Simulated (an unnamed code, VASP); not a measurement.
**Cross-check of C (Graphite) between VASP and the unnamed code**

Wanted: the spread between two codes on one cell, functional and k mesh.

Calculated with the unnamed code; plane waves, with VASP 6.6.1 beside it; zone-centre phonons at r2SCAN and relaxation of cell and atoms at r2SCAN with rVV10.

## 1. Set-up

It takes space group P6_3/mmc (No. 194, hexagonal). Conventional cell: a = 2.458 Å, b = 2.458 Å, c = 7.019 Å, α = 90.00°, β = 90.00°, γ = 120.00°. Nearest to C lie 3 C at 1.42 Å. C has 3 C at 1.42 Å nearest.

## 2. The unnamed code: zone-centre phonons, r2SCAN

The unnamed code runs on its default PAW (the set named soft_2) files.

Second derivatives magnify differences that forces hide, and they need a tight electronic threshold.

Input file input.yaml:

```yaml
crystal:
  lattice:
    - [2.4579031213, 0.0, 0.0]
    - [-1.2289515606, 2.128606543, 0.0]
    - [0.0, 0.0, 7.0192456293]
  atoms:
    - { symbol: C, position: [0.6666666667, 0.3333333333, 0.75] }
    - { symbol: C, position: [0.3333333333, 0.6666666667, 0.25] }
    - { symbol: C, position: [0.0, 0.0, 0.75] }
    - { symbol: C, position: [0.0, 0.0, 0.25] }
hamiltonian:
  xc: r2scan
  pseudopotentials: { kind: paw }
kpoints:
  mp_grid: { grid: [14, 14, 6] }
scf:
  occupations: { method: gaussian, width: 0.03 }
phonons:
  method: dfpt
  qpoints: [[0, 0, 0]]
```

Launch:

```
$ dft run input.yaml --threads 4 --pin off --max-ram 9216MiB --backend cpu --events-out ev --progress --plain --runs-dir out
```

Numbers of over 12 decimals in the logs are rounded to 6 here.

The program printed:

```text
Engine: dft, x86_64-unknown-linux-gnu
Pseudopotentials: kind: paw
Pseudopotential: C, paw, valence charge 4, recommended cutoff 500 eV (meta_gga), C.paw
Functional definition: r2SCAN
  parameter k0 = 0.174
  parameter k1 = 0.065
  parameter a1 = 4.9479
  exchange = r2scan_x(k0 = k0, k1 = k1, a1 = a1)
  correlation = r2scan_c
Crystal: 4 atoms, lattice volume = 36.724 Å³
Basis set: ecut = 500 eV, 943 PW (Γ), exchange–correlation on 90×90×270 points (125 copies of the dense FFT grid, shifted against one another)
Bands: 12, of which v1, the nominal top of the filled ones, is band 8 counted from 1 (7 counted from 0)
Symmetry: 24 space group operations
k-points: 324 of 1176 (irreducible under 2 space group operations, time reversal used)
Non-local potential: C, projectors of the file, l = 0: 2, l = 1: 2, l = 2: 1
PAW form: soft (Blöchl's): semilocal exchange-correlation on the pseudo side does not see the compensation charge
PAW frozen core: C, regenerated for the run's functional (the file was generated under x = pbe(κ = 0.804, μ = 0.219515), c = pbe(β = 0.066725))
PAW one-centre angular grid: C, 302 points (default); XC on 239 of its mesh's 2573 points in the sphere
Initial density: superposition of atomic densities (neutral atoms: chi_scale 0, normalization atom), corrected by the library's trained network
Initial wavefunctions: pseudopotential atomic-orbital guess
Functional: x = r2scan, c = r2scan; τ floored in thin density (d = 2e-4 eV/Å³)
SCF iter   1: F=—  HF=-1006.599273 eV  |F-HF|=—  |Δ(HF+E_count)|=         —  Δρ=7.42e-3  dr2=5.66e-3  dr2_τ=8.20e-1  ethr=1.77e-3  ⟨swp⟩=6.4  Hψ=23139  notcnv=0
preconditioner: auto → none  [insulator: Δε(μ)=1.044 eV  Ē_g=16.597 eV  σ=0.030 eV  W_gap=1.00  n_scr=4 (ndim 8)  ℏωp=24.5 eV  f_vac=0.026  D(μ)=0.00/eV (n_scr^D=0)  ε∞_Penn≈3.2]
SCF iter   2: F=—  HF=-1006.674926 eV  |F-HF|=—  |Δ(HF+E_count)|=   7.57e-2  Δρ=4.70e-3  dr2=2.35e-3  dr2_τ=1.21e-4  ethr=3.54e-5  ⟨swp⟩=2.0  Hψ=10376  notcnv=0
SCF iter   3: F=—  HF=-1006.675267 eV  |F-HF|=—  |Δ(HF+E_count)|=   3.41e-4  Δρ=2.11e-3  dr2=8.26e-4  dr2_τ=1.02e-4  ethr=1.47e-5  ⟨swp⟩=2.0  Hψ=7592  notcnv=0
SCF iter   4: F=—  HF=-1006.675131 eV  |F-HF|=—  |Δ(HF+E_count)|=   1.36e-4  Δρ=8.65e-4  dr2=1.23e-4  dr2_τ=5.02e-6  ethr=5.17e-6  ⟨swp⟩=2.0  Hψ=6361  notcnv=0
SCF iter   5: F=—  HF=-1006.675112 eV  |F-HF|=—  |Δ(HF+E_count)|=   1.85e-5  Δρ=1.21e-4  dr2=4.55e-6  dr2_τ=7.18e-7  ethr=7.71e-7  ⟨swp⟩=2.8  Hψ=6638  notcnv=0
SCF iter   6: F=—  HF=-1006.675111 eV  |F-HF|=—  |Δ(HF+E_count)|=   1.24e-6  Δρ=1.92e-5  dr2=6.15e-8  dr2_τ=4.55e-9  ethr=2.84e-8  ⟨swp⟩=2.6  Hψ=6878  notcnv=0
SCF iter   7: F=—  HF=-1006.675111 eV  |F-HF|=—  |Δ(HF+E_count)|=   6.02e-8  Δρ=1.39e-6  dr2=4.45e-10  dr2_τ=9.65e-11  ethr=3.84e-10  ⟨swp⟩=2.5  Hψ=6344  notcnv=0
SCF iter   8: F=-1006.675111 eV  HF=-1006.675111 eV  |F-HF|=4.77e-12  |Δ(HF+E_count)|=  3.07e-10  Δρ=1.94e-7  dr2=4.35e-12  dr2_τ=6.15e-13  ethr=1.00e-12  ⟨swp⟩=5.0  Hψ=21281  notcnv=0
SCF 1 converged in 8 iterations: F = -1006.675111 eV  dr2 = 4.35e-12
  greatest PAW one-centre occupation: 0.686 electrons in one spin orbital (limit 2), on the C atom at site 3 (counted from 0), in its partial waves of l = 0
DFPT response loops at Γ: preconditioner auto → Resta (q_TF=auto, 2.375 Å⁻¹)  ε∞=7.6 (no band partly filled); β = 1.00, the filter's whole step (`scf.mixing.beta` (0.50) is not read by the response loops at its default; to damp them type it under 1.00, their step now; it binds the ground state too); Broyden in place of MSR1
SCF converged after 8 iterations
Free energy (F): -1006.675111 eV
Harris-Foulkes:  -1006.675111 eV  (|F-HF|=4.77e-12)
Internal energy: -1006.675111 eV  (E = F + TS)
E sigma→0 (E₀):  -1006.675111 eV
Fermi energy:    6.564626 eV
--- Per-component energies (eV) ---
  E_band       = -51.873566
  E_kinetic    = 363.178214
  E_local      = -658.154868  (includes V_loc(G=0)·N_el)
  E_nonlocal   = 107.725700
  E_hartree    = 204.608451
  E_xc         = -188.789102
  E_vxc        = -261.504532  (∫ρ·V_xc dr)
  E_paw        = -403.485461  (= ΣΔE_a)
  E_vpaw       = -26.977687  (= ΣTr[D̂ρ^β])
  E_aug_tail   = 0.000021  (compensation charges beyond the density's cutoff)
  E_vtau       = 14.642706  (kinetic-family band-sum trace: ∫τ·v_τ [+ j·A + Jᵃ·Aᵃ] dr)
  E_ewald      = -431.658971
  E_core_change = -0.099095  (= ΣΔE_core)
  E_smearing   = -0.000000  (= −TS)
  E_closure    = 0.000000  (closes the sum)
  Σ components = -1006.675111   (vs F -1006.675111, Δ=0.00e0)
--- Band table (eV; the first three rows and the last of 324) ---
  k-point 0: bands = [... 4 lower, 3.2746, 3.2746, 3.2865, 3.2865, 10.5556, 15.2499, 15.2499, 15.2866]
  k-point 1: bands = [... 4 lower, 3.2754, 3.2754, 3.2857, 3.2857, 10.8608, 15.2523, 15.2523, 15.2841]
  k-point 2: bands = [... 4 lower, 3.2776, 3.2776, 3.2835, 3.2835, 11.7163, 14.4591, 15.2589, 15.2589]
  k-point 323: bands = [... 4 lower, -2.7648, -2.7170, 3.1186, 4.1288, 9.2554, 9.7128, 16.3903, 18.1346]
--- Phonons (Γ-DFPT): 4 representative perturbations + reference, on 324 of 1176 k-points (Σ response iterations 26) ---
  k mesh reduced under 2 symmetry operations, with k and −k counted as one. Each operation leaves every solved perturbation unchanged. A smaller set is not considered because the functional reads the kinetic-energy density
  ASR residual: 1.046e-3 → 0.000e0 eV/Å²; symmetrization residual: 3.886e-7 eV/Å²
  ASR residual per site (eV/Å²): 1.05e-3 1.05e-3 8.73e-4 8.73e-4
  Γ frequencies (cm⁻¹): 0.00 0.00 0.00 35.39 35.39 97.17 887.75 889.69 1597.25 1597.25 1602.17 1602.17
  non-analytic LO–TO correction: not included (Born effective charges unavailable; polar crystals: no LO–TO splitting at Γ)
--- Phonons (arbitrary-q DFPT): 1 explicit q-point ---
  q = [0, 0, 0] (of the zone-centre solve; hermiticity 1.37e-8, symmetrization 2.59e-11): -0.00 0.00 0.00 35.39 35.39 97.17 887.75 889.69 1597.25 1597.25 1602.17 1602.17
  sum rule: each row above includes the acoustic sum rule's correction from the zone centre's row sums; it moved no ω² by more than (4.87 cm⁻¹)²
```

Run time: 27 s. Hardware: 4 threads of Intel Xeon 6975P-C (Granite Rapids), shared host; peak memory 1.2 GiB.

Reading the cycles: dr2 is the Hartree energy of the density residual (eV), the measure of convergence; HF is the Harris–Foulkes estimate of the energy, which meets the free energy F at convergence.

## 3. VASP: zone-centre phonons, r2SCAN

The same cell, functional, mesh and smearing now go to VASP, with its own data sets and cutoff.

Lines of VASP's logs that name or quote its potential files are left out.

Input file INCAR:

```
SYSTEM = C
PREC = Accurate
ENCUT = 520
EDIFF = 1E-08
NELM = 100
ISMEAR = 0
SIGMA = 0.03
LREAL = .FALSE.
ALGO = Normal
METAGGA = R2SCAN
LASPH = .TRUE.
NBANDS = 14
LORBIT = 11
LWAVE = .FALSE.
LCHARG = .FALSE.
KPAR = 8
IBRION = 6
NFREE = 2
POTIM = 0.015
NSW = 1
ISIF = 2
```

Input file POSCAR:

```
C
1.0
    2.4579031213      0.0000000000      0.0000000000
   -1.2289515606      2.1286065430      0.0000000000
    0.0000000000      0.0000000000      7.0192456293
C
4
Direct
    0.6666666667      0.3333333333      0.7500000000
    0.3333333333      0.6666666667      0.2500000000
    0.0000000000      0.0000000000      0.7500000000
    0.0000000000      0.0000000000      0.2500000000
```

Input file KPOINTS:

```
Automatic mesh
0
Gamma
14 14 6
0 0 0
```

The projector-augmented-wave data sets are C (PBE family, release 64).

Launch:

```
$ mpirun -np 8 vasp_std
```

The program printed:

```text
[banner, memory and clock lines left out]
running    8 mpi-ranks, on    1 nodes
 distrk:  each k-point on    1 cores,    8 groups
 distr:  one band on    1 cores,    1 groups

 POSCAR found type information on POSCAR C
 POSCAR found :  1 types and       4 ions
|                                                                             |
|           W    W    AA    RRRRR   N    N  II  N    N   GGGG   !!!           |
|           W    W   A  A   R    R  NN   N  II  NN   N  G    G  !!!           |
|           W    W  A    A  R    R  N N  N  II  N N  N  G       !!!           |
|           W WW W  AAAAAA  RRRRR   N  N N  II  N  N N  G  GGG   !            |
|           WW  WW  A    A  R   R   N   NN  II  N   NN  G    G                |
|           W    W  A    A  R    R  N    N  II  N    N   GGGG   !!!           |
|                                                                             |
|     For optimal performance we recommend to set                             |
|       NCORE = 2 up to number-of-cores-per-socket                            |
|     NCORE specifies how many cores store one orbital (NPAR=cpu/NCORE).      |
|     This setting can greatly improve the performance of VASP for DFT.       |
|     The default, NCORE=1 might be grossly inefficient on modern             |
|     multi-core architectures or massively parallel machines. Do your        |
|     Unfortunately you need to use the default for GW and RPA                |
|     calculations (for HF NCORE is supported but not extensively tested      |
|     yet).                                                                   |
|                                                                             |

|                                                                             |
|               ----> ADVICE to this user running VASP <----                  |
|                                                                             |
|     You enforced a specific xc type in the INCAR file but a different       |
|     [... a line on the potential file left out ...]
|     I HOPE YOU KNOW WHAT YOU ARE DOING!                                     |
|                                                                             |

 LDA part: xc-table for (None), standard interpolation
 POSCAR, INCAR and KPOINTS ok, starting setup
 FFT: planning ... GRIDC
 FFT: planning ... GRID_SOFT
 FFT: planning ... GRID
 WAVECAR not read
 entering main loop
       N       E                     dE             d eps       ncg     rms          rms(c)
DAV:   1     0.357203965293E+02    0.35720E+02   -0.82474E+03  2704   0.107E+03
DAV:   2    -0.421389807165E+02   -0.77859E+02   -0.70644E+02  3698   0.211E+02
DAV:   3    -0.455028446308E+02   -0.33639E+01   -0.33392E+01  3402   0.423E+01
DAV:   4    -0.455387184088E+02   -0.35874E-01   -0.35850E-01  3370   0.504E+00
DAV:   5    -0.455394623300E+02   -0.74392E-03   -0.74348E-03  3450   0.687E-01    0.827E+00
DAV:   6    -0.402054810124E+02    0.53340E+01   -0.10737E+00  2952   0.730E+00    0.586E+00
DAV:   7    -0.397445204851E+02    0.46096E+00   -0.12376E+00  2958   0.752E+00    0.185E+00
DAV:   8    -0.397521227290E+02   -0.76022E-02   -0.35404E-02  3336   0.131E+00    0.664E-01
DAV:   9    -0.397543897138E+02   -0.22670E-02   -0.16357E-03  2898   0.344E-01    0.404E-02
DAV:  10    -0.397544479253E+02   -0.58211E-04   -0.31776E-05  3480   0.500E-02    0.320E-02
DAV:  11    -0.397544628880E+02   -0.14963E-04   -0.84129E-06  2856   0.236E-02    0.145E-03
DAV:  12    -0.397544628648E+02    0.23233E-07   -0.16459E-07  3694   0.311E-03    0.108E-03
DAV:  13    -0.397544627758E+02    0.89008E-07   -0.75493E-09  2368   0.775E-04    0.528E-04
DAV:  14    -0.397544626645E+02    0.11125E-06   -0.48508E-09  2376   0.715E-04    0.112E-04
DAV:  15    -0.397544626718E+02   -0.72839E-08   -0.29266E-10  1866   0.171E-04
   1 F= -.39754463E+02 E0= -.39754463E+02  d E =-.351228E-29
[... from here on, the cycles between the ionic steps are left out ...]
   2 F= -.39748092E+02 E0= -.39748092E+02  d E =-.560732E-26
   3 F= -.39748092E+02 E0= -.39748092E+02  d E =-.502702E-26
   4 F= -.39752506E+02 E0= -.39752506E+02  d E =-.319191E-29
   5 F= -.39752506E+02 E0= -.39752506E+02  d E =-.318870E-29
   6 F= -.39748085E+02 E0= -.39748085E+02  d E =-.194916E-22
   7 F= -.39748085E+02 E0= -.39748085E+02  d E =-.193093E-22
   8 F= -.39752505E+02 E0= -.39752505E+02  d E =-.365804E-29
 Finite differences progress:
  Degree of freedom:   4/  4
  Displacement:        1/  2
  Total:               7/  8
 bond charge predicted
       N       E                     dE             d eps       ncg     rms          rms(c)
DAV:   1    -0.397487811816E+02    0.37234E-02   -0.16547E+00  3584   0.100E+01    0.255E-01
DAV:   2    -0.397525492287E+02   -0.37680E-02   -0.12212E-02  4178   0.105E+00    0.155E-01
DAV:   3    -0.397524828359E+02    0.66393E-04   -0.87891E-04  4550   0.299E-01    0.312E-02
DAV:   4    -0.397524994169E+02   -0.16581E-04   -0.21787E-04  4208   0.109E-01    0.156E-02
DAV:   5    -0.397525041037E+02   -0.46868E-05   -0.66090E-06  4322   0.248E-02    0.456E-03
DAV:   6    -0.397525045697E+02   -0.46596E-06   -0.79734E-07  4340   0.890E-03    0.122E-03
DAV:   7    -0.397525045926E+02   -0.22939E-07   -0.58310E-08  4148   0.210E-03    0.301E-04
DAV:   8    -0.397525045951E+02   -0.25402E-08   -0.80228E-09  3010   0.758E-04
   9 F= -.39752505E+02 E0= -.39752505E+02  d E =-.364878E-29
 Finite differences progress:
  Degree of freedom:   4/  4
  Displacement:        2/  2
  Total:               8/  8
```

(Continued in part 2 of 2.)

[Lines on the potential files, build, host, timing and source positions are cut from VASP's logs without a mark.]

[Logs are printed without paths, hosts, clocks, repeated set-up lines and the standing remarks that a program may print on its own settings, such as how far it seeks lower states.]

[Hosts, paths, dates, database ids (printed as entryN), source tags and the programs' standing remarks are cut or masked in the printed files.]
